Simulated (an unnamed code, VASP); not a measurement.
# Si2W: VASP beside the unnamed code, part 2 of 2

Aim: how closely do two programs agree when they are given the same cell, functional and k mesh? The cell is taken from a series of runs on this material, whose earlier steps may have relaxed, scaled, displaced or heated it; both programs get it as it stands.

VASP 6.6.1 and the unnamed code.

So far: Starting point; the unnamed code: relaxation of cell and atoms, PBE.

## Step 3: VASP: relaxation of cell and atoms, PBE

Level of this step: PBE; plane waves and PAW (Si, W) (VASP).

The same cell, functional, mesh and smearing now go to VASP, with its own data sets.

Lines of VASP's logs that name or quote its potential files are left out.

File INCAR:

```
SYSTEM = Si2W
PREC = Accurate
ENCUT = 600
EDIFF = 1E-07
NELM = 120
ISMEAR = 0
SIGMA = 0.1
LREAL = .FALSE.
ALGO = Normal
GGA = PE
NBANDS = 30
LASPH = .TRUE.
LORBIT = 11
LWAVE = .FALSE.
LCHARG = .FALSE.
ISIF = 3
IBRION = 2
NSW = 80
EDIFFG = -0.005
GGA_COMPAT = .FALSE.
NELMIN = 4
EFERMI = MIDGAP
KPAR = 2
```

File POSCAR:

```
Si2W
1.0
    4.6168520000      0.0000000000      0.0000000000
   -2.3084260000      3.9983110000      0.0000000000
    0.0000000000      0.0000000000      6.6532220000
Si W
6 3
Direct
    0.8363740339      0.6727480679      0.5000000000
    0.1636259630      0.8363741590      0.8333333834
    0.6727481960      0.8363741590      0.1666666166
    0.1636259661      0.3272519321      0.5000000000
    0.8363741621      0.1636260911      0.8333333834
    0.3272521456      0.1636260911      0.1666666166
    0.0000000625      0.5000001251      0.1666666166
    0.5000000625      0.5000001251      0.8333333834
    0.5000000000      0.0000000000      0.5000000000
```

File KPOINTS:

```
Automatic mesh
0
Gamma
9 9 6
0 0 0
```

PAW data sets: Si and W (PBE family, release 64).

Run with:

```sh
$ mpirun -np 2 vasp_std
```

Numbers of over 12 decimals in the logs are rounded to 6 here.

The log of the run:

```text
[banner, memory and clock lines left out]
running    2 mpi-ranks, on    1 nodes
 distrk:  each k-point on    1 cores,    2 groups
 distr:  one band on    1 cores,    1 groups

 POSCAR found type information on POSCAR SiW
 POSCAR found :  2 types and       9 ions
 LDA part: xc-table for (Slater+PW92), standard interpolation
 POSCAR, INCAR and KPOINTS ok, starting setup
 FFT: planning ... GRIDC
 FFT: planning ... GRID_SOFT
 FFT: planning ... GRID
 WAVECAR not read
 entering main loop
       N       E                     dE             d eps       ncg     rms          rms(c)
DAV:   1     0.135624185589E+03    0.13562E+03   -0.19614E+04  2880   0.139E+03
DAV:   2    -0.615252582515E+02   -0.19715E+03   -0.18803E+03  3448   0.270E+02
DAV:   3    -0.762115105270E+02   -0.14686E+02   -0.14064E+02  3952   0.572E+01
DAV:   4    -0.766215916723E+02   -0.41008E+00   -0.40603E+00  3906   0.103E+01
DAV:   5    -0.766293576839E+02   -0.77660E-02   -0.77494E-02  3830   0.138E+00    0.429E+01
DAV:   6    -0.744600123478E+02    0.21693E+01   -0.10708E+01  4292   0.128E+01    0.171E+01
DAV:   7    -0.741401068433E+02    0.31991E+00   -0.11174E+00  3742   0.497E+00    0.890E+00
DAV:   8    -0.740707968493E+02    0.69310E-01   -0.14060E-01  3936   0.191E+00    0.850E-01
DAV:   9    -0.740694751358E+02    0.13217E-02   -0.18334E-02  4138   0.568E-01    0.454E-01
DAV:  10    -0.740692870605E+02    0.18808E-03   -0.22486E-03  3896   0.220E-01    0.585E-02
DAV:  11    -0.740692430036E+02    0.44057E-04   -0.14747E-04  3902   0.635E-02    0.262E-02
DAV:  12    -0.740692418688E+02    0.11348E-05   -0.51631E-06  3996   0.116E-02    0.123E-02
DAV:  13    -0.740692402011E+02    0.16677E-05   -0.42957E-06  4118   0.855E-03    0.368E-03
DAV:  14    -0.740692398940E+02    0.30707E-06   -0.48783E-07  3634   0.320E-03    0.129E-03
DAV:  15    -0.740692398257E+02    0.68339E-07   -0.10090E-08  2326   0.616E-04
   1 F= -.74069240E+02 E0= -.74068814E+02  d E =-.740692E+02
 curvature:   0.00 expect dE= 0.000E+00 dE for cont linesearch  0.000E+00
 trial: gam= 0.00000 g(F)=  0.221E-04 g(S)=  0.116E-01 ort = 0.000E+00 (trialstep = 0.100E+01)
 search vector abs. value=  0.116E-01
 bond charge predicted
       N       E                     dE             d eps       ncg     rms          rms(c)
DAV:   1    -0.740710242764E+02   -0.17844E-02   -0.30529E-01  3112   0.280E+00    0.145E+00
DAV:   2    -0.740660114940E+02    0.50128E-02   -0.10080E-02  3462   0.489E-01    0.749E-01
DAV:   3    -0.740648423395E+02    0.11692E-02   -0.22731E-03  3968   0.234E-01    0.104E-01
DAV:   4    -0.740647737687E+02    0.68571E-04   -0.22248E-04  3850   0.577E-02    0.380E-02
DAV:   5    -0.740647757164E+02   -0.19476E-05   -0.40153E-05  4198   0.388E-02    0.358E-02
DAV:   6    -0.740647760228E+02   -0.30644E-06   -0.53467E-06  4052   0.105E-02    0.718E-03
DAV:   7    -0.740647772203E+02   -0.11975E-05   -0.15311E-06  3904   0.486E-03    0.104E-03
DAV:   8    -0.740647768902E+02    0.33012E-06   -0.11313E-07  2300   0.183E-03    0.168E-03
DAV:   9    -0.740647768505E+02    0.39679E-07   -0.35666E-08  2190   0.914E-04
   2 F= -.74064777E+02 E0= -.74064369E+02  d E =0.446298E-02
 trial-energy change:    0.004463  1 .order    0.004670   -0.011591    0.020931
 step:   0.3653(harm=  0.3564)  dis= 0.00015  next Energy=   -74.071367 (dE=-0.213E-02)
 bond charge predicted
       N       E                     dE             d eps       ncg     rms          rms(c)
DAV:   1    -0.740740300757E+02   -0.92532E-02   -0.12213E-01  3116   0.176E+00    0.914E-01
DAV:   2    -0.740719523711E+02    0.20777E-02   -0.39624E-03  3410   0.310E-01    0.477E-01
DAV:   3    -0.740714293294E+02    0.52304E-03   -0.92989E-04  3960   0.147E-01    0.677E-02
DAV:   4    -0.740713891141E+02    0.40215E-04   -0.95973E-05  3848   0.376E-02    0.246E-02
DAV:   5    -0.740713835726E+02    0.55414E-05   -0.18455E-05  4204   0.256E-02    0.230E-02
DAV:   6    -0.740713828918E+02    0.68084E-06   -0.23324E-06  4054   0.709E-03    0.458E-03
DAV:   7    -0.740713816393E+02    0.12525E-05   -0.73416E-07  3814   0.325E-03    0.700E-04
DAV:   8    -0.740713818365E+02   -0.19716E-06   -0.56345E-08  2196   0.128E-03    0.108E-03
DAV:   9    -0.740713818601E+02   -0.23625E-07   -0.19183E-08  2106   0.638E-04
   3 F= -.74071382E+02 E0= -.74070964E+02  d E =-.214203E-02
 curvature:  -0.18 expect dE=-0.204E-05 dE for cont linesearch -0.308E-06
 trial: gam= 0.01320 g(F)=  0.193E-05 g(S)=  0.950E-05 ort =-0.142E-03 (trialstep = 0.873E+00)
 search vector abs. value=  0.971E-05
 reached required accuracy - stopping structural energy minimisation
```

Hardware: 2 MPI ranks of Intel Xeon Platinum 8375C at 2.90GHz (Ice Lake), shared host.

From OUTCAR (step 3):

```text
ion  position               nearest neighbor table
   1  0.836  0.673  0.500-   3 2.57   2 2.57   7 2.59   8 2.59   4 2.62   9 2.65   9 2.65   9 2.69
                             4 2.69   4 2.69
   2  0.164  0.836  0.833-   6 2.57   1 2.57   7 2.59   9 2.59   5 2.62   8 2.65   8 2.65   8 2.69
                             5 2.69   5 2.69
   3  0.673  0.836  0.167-   5 2.57   1 2.57   8 2.59   9 2.59   6 2.62   7 2.65   7 2.65   7 2.69
                             6 2.69   6 2.69
   4  0.164  0.327  0.500-   5 2.57   6 2.57   8 2.59   7 2.59   1 2.62   9 2.65   9 2.65   9 2.69
                             1 2.69   1 2.69
   5  0.836  0.164  0.833-   3 2.57   4 2.57   7 2.59   9 2.59   2 2.62   8 2.65   8 2.65   8 2.69
                             2 2.69   2 2.69
   6  0.327  0.164  0.167-   2 2.57   4 2.57   8 2.59   9 2.59   3 2.62   7 2.65   7 2.65   7 2.69
                             3 2.69   3 2.69
   7  0.000  0.500  0.167-   2 2.59   5 2.59   1 2.59   4 2.59   3 2.65   6 2.65   3 2.65   6 2.65
                             6 2.69   3 2.69   8 3.20   8 3.20   9 3.20   9 3.20
   8  0.500  0.500  0.833-   6 2.59   3 2.59   1 2.59   4 2.59   5 2.65   2 2.65   5 2.65   2 2.65
                             2 2.69   5 2.69   7 3.20   7 3.20   9 3.20   9 3.20
   9  0.500  0.000  0.500-   6 2.59   3 2.59   2 2.59   5 2.59   1 2.65   4 2.65   4 2.65   1 2.65
                             4 2.69   1 2.69   8 3.20   7 3.20   7 3.20   8 3.20

  LATTYP: Found a hexagonal cell.
 ALAT       =     4.6168520000
 C/A-ratio  =     1.4410732681

 Subroutine GETGRP returns: Found 12 space group operations
 (whereof  4 operations were pure point group operations)

The static configuration has the point symmetry D_2 .
 The point group associated with its full space group is D_6 .

 Found     48 irreducible k-points:

   k-points           NKPTS =     48   k-points in BZ     NKDIM =     48   number of bands    NBANDS=     30

   dimension x,y,z NGX =    40 NGY =   40 NGZ =   54
   dimension x,y,z NGXF=    80 NGYF=   80 NGZF=  108

   ENCUT  =  600.0 eV  44.10 Ry    6.64 a.u.   9.22  9.22 13.29*2*pi/ulx,y,z

   NELECT =      42.0000    total number of electrons

 k-points in reciprocal lattice and weights: Automatic mesh
   0.00000000  0.00000000  0.00000000       0.002
   0.11111111  0.00000000  0.00000000       0.012
   0.22222222  0.00000000  0.00000000       0.012
   0.33333333 -0.00000000  0.00000000       0.012
   0.44444444  0.00000000  0.00000000       0.012
   0.11111111  0.11111111  0.00000000       0.012
   0.22222222  0.11111111  0.00000000       0.025
   0.33333333  0.11111111  0.00000000       0.025
   0.44444444  0.11111111  0.00000000       0.012
[...]
0.33333333  0.22222222  0.50000000       0.025
   0.33333333  0.33333333  0.50000000       0.004

 average (electrostatic) potential at core
       1 -79.4665       2 -79.4665       3 -79.4665       4 -79.4665       5 -79.4665
       6 -79.4665       7 -34.9252       8 -34.9252       9 -34.9252

 E-fermi :  11.0434

 k-point     1 :       0.0000    0.0000    0.0000
  band No.  band energies     occupation
    ...
     17       7.6279      2.00000
     18       7.6279      2.00000
     19       7.9740      2.00000
     20       8.4182      2.00000
     21      10.0839      2.00000
     22      13.2576      0.00000
     23      13.2576      0.00000
     24      13.3094      0.00000
     25      13.3672      0.00000
     26      13.6347      0.00000
    ...

 k-point     2 :       0.1111    0.0000    0.0000
  band No.  band energies     occupation
    ...
     17       7.5869      2.00000
     18       7.6406      2.00000
     19       7.9863      2.00000
     20       8.2970      2.00000
     21      10.1221      2.00000
     22      12.5708      0.00000
     23      12.8881      0.00000
     24      13.0006      0.00000
     25      13.2056      0.00000
     26      13.2503      0.00000
    ...

 k-point     3 :       0.2222    0.0000    0.0000
  band No.  band energies     occupation
    ...
     17       7.9078      2.00000
     18       7.9261      2.00000
     19       8.1208      2.00000
     20       8.2327      2.00000
     21       9.8916      2.00000
     22      11.9143      0.00000
     23      12.2209      0.00000
     24      12.5420      0.00000
     25      12.6476      0.00000
     26      12.8871      0.00000
    ...

  Total       -0.0051726     -0.0051726      0.0414637      0.0000000     -0.0000000      0.0000000
  in kB       -0.0678152     -0.0678151      0.5436123      0.0000000     -0.0000000      0.0000000
  external PRESSURE =       0.1359940 kB  Pullay stress =       0.0000000 kB

  energy-cutoff  :      600.00
  volume of cell :      122.21
      direct lattice vectors                 reciprocal lattice vectors
     4.609307680  0.000000000  0.000000000     0.216952321  0.125257485 -0.000000000
    -2.304653840  3.991777427  0.000000000    -0.000000000  0.250514969 -0.000000000
     0.000000000  0.000000000  6.641827247     0.000000000 -0.000000000  0.150560977

 POSITION                                       TOTAL-FORCE (eV/Angst)
 -----------------------------------------------------------------------------------
      2.30465      2.68531      3.32091        -0.000000     -0.002579     -0.000000
     -1.17322      3.33854      5.53486         0.002234     -0.001290      0.000000
      1.17322      3.33854      1.10697        -0.002234     -0.001290      0.000000
      0.00000      1.30647      3.32091        -0.000000      0.002579     -0.000000
      3.47787      0.65324      5.53486        -0.002234      0.001290      0.000000
      1.13144      0.65324      1.10697         0.002234      0.001290     -0.000000
     -1.15233      1.99589      1.10697        -0.000000      0.000000      0.000000
      1.15233      1.99589      5.53486        -0.000000     -0.000000     -0.000000
      2.30465      0.00000      3.32091        -0.000000      0.000000     -0.000000
 -----------------------------------------------------------------------------------
    total drift:                               -0.000018     -0.000025     -0.000017

  FREE ENERGIE OF THE ION-ELECTRON SYSTEM (eV)
  ---------------------------------------------------
  free  energy   TOTEN  =       -74.0713818601 eV

  energy  without entropy=      -74.0705459908  energy(sigma->0) =      -74.07096393

 reached required accuracy - stopping structural energy minimisation

 total charge
# of ion       s       p       d       tot
------------------------------------------
    1        0.734   0.880   0.000   1.614
    2        0.734   0.880   0.000   1.614
    3        0.734   0.880   0.000   1.614
    4        0.734   0.880   0.000   1.614
    5        0.734   0.880   0.000   1.614
    6        0.734   0.880   0.000   1.614
    7        0.534   0.647   4.484   5.665
    8        0.534   0.647   4.484   5.665
    9        0.534   0.647   4.484   5.665
--------------------------------------------------
tot          6.008   7.219  13.453  26.680

[... 3 further parts left out ...]
```

The data set W keeps the semicore shell frozen, which is cheaper and a little less accurate.

## Step 4: Differences

Known differences besides the potentials themselves: the data sets hold 66 valence electrons in the unnamed code (on its default PAW (the set named soft_2) files) and 42 in VASP; the cutoff is 420 eV in the unnamed code and 600 eV in VASP; the unnamed code adds a Pulay correction to the stress that steers its cell, VASP none. Total energies have different zeros and are not compared.

Both answers:

| quantity | unnamed code | VASP | difference |
| --- | --- | --- | --- |
| volume (Å³) | 122.54 | 122.21 | +0.27 % |
| edge a after relaxation, in the typed setting (Å) | 4.614 | 4.609 | +0.10 % |
| edge c after relaxation, in the typed setting (Å) | 6.646 | 6.642 | +0.07 % |

## Step 5: Summary of results

```yaml
difference_in_volume_relaxation_of_cell_and_atoms_pbe: 0.27 %
```

In words: The difference in volume is 0.27 % (relaxation of cell and atoms, PBE), within the 1.2 % picked in this series as the mark of a large difference, as far as the stopping tolerances let one tell. The data sets hold unlike numbers of valence electrons (66 in the unnamed code and 42 in VASP), so part of the differences may come from the potentials. 2 further pairs of this series are not shown here. How closely two codes agree says nothing of how well the functional describes the real material.

[Lines on the potential files, build, host, timing and source positions are cut from VASP's logs without a mark.]

[Logs are printed without paths, hosts, clocks, repeated set-up lines and the standing remarks that a program may print on its own settings, such as how far it seeks lower states.]

[Hosts, paths, dates, database ids (printed as entryN), source tags and the programs' standing remarks are cut or masked in the printed files.]

[VASP runs that did not converge can be left out without a line of their own.]
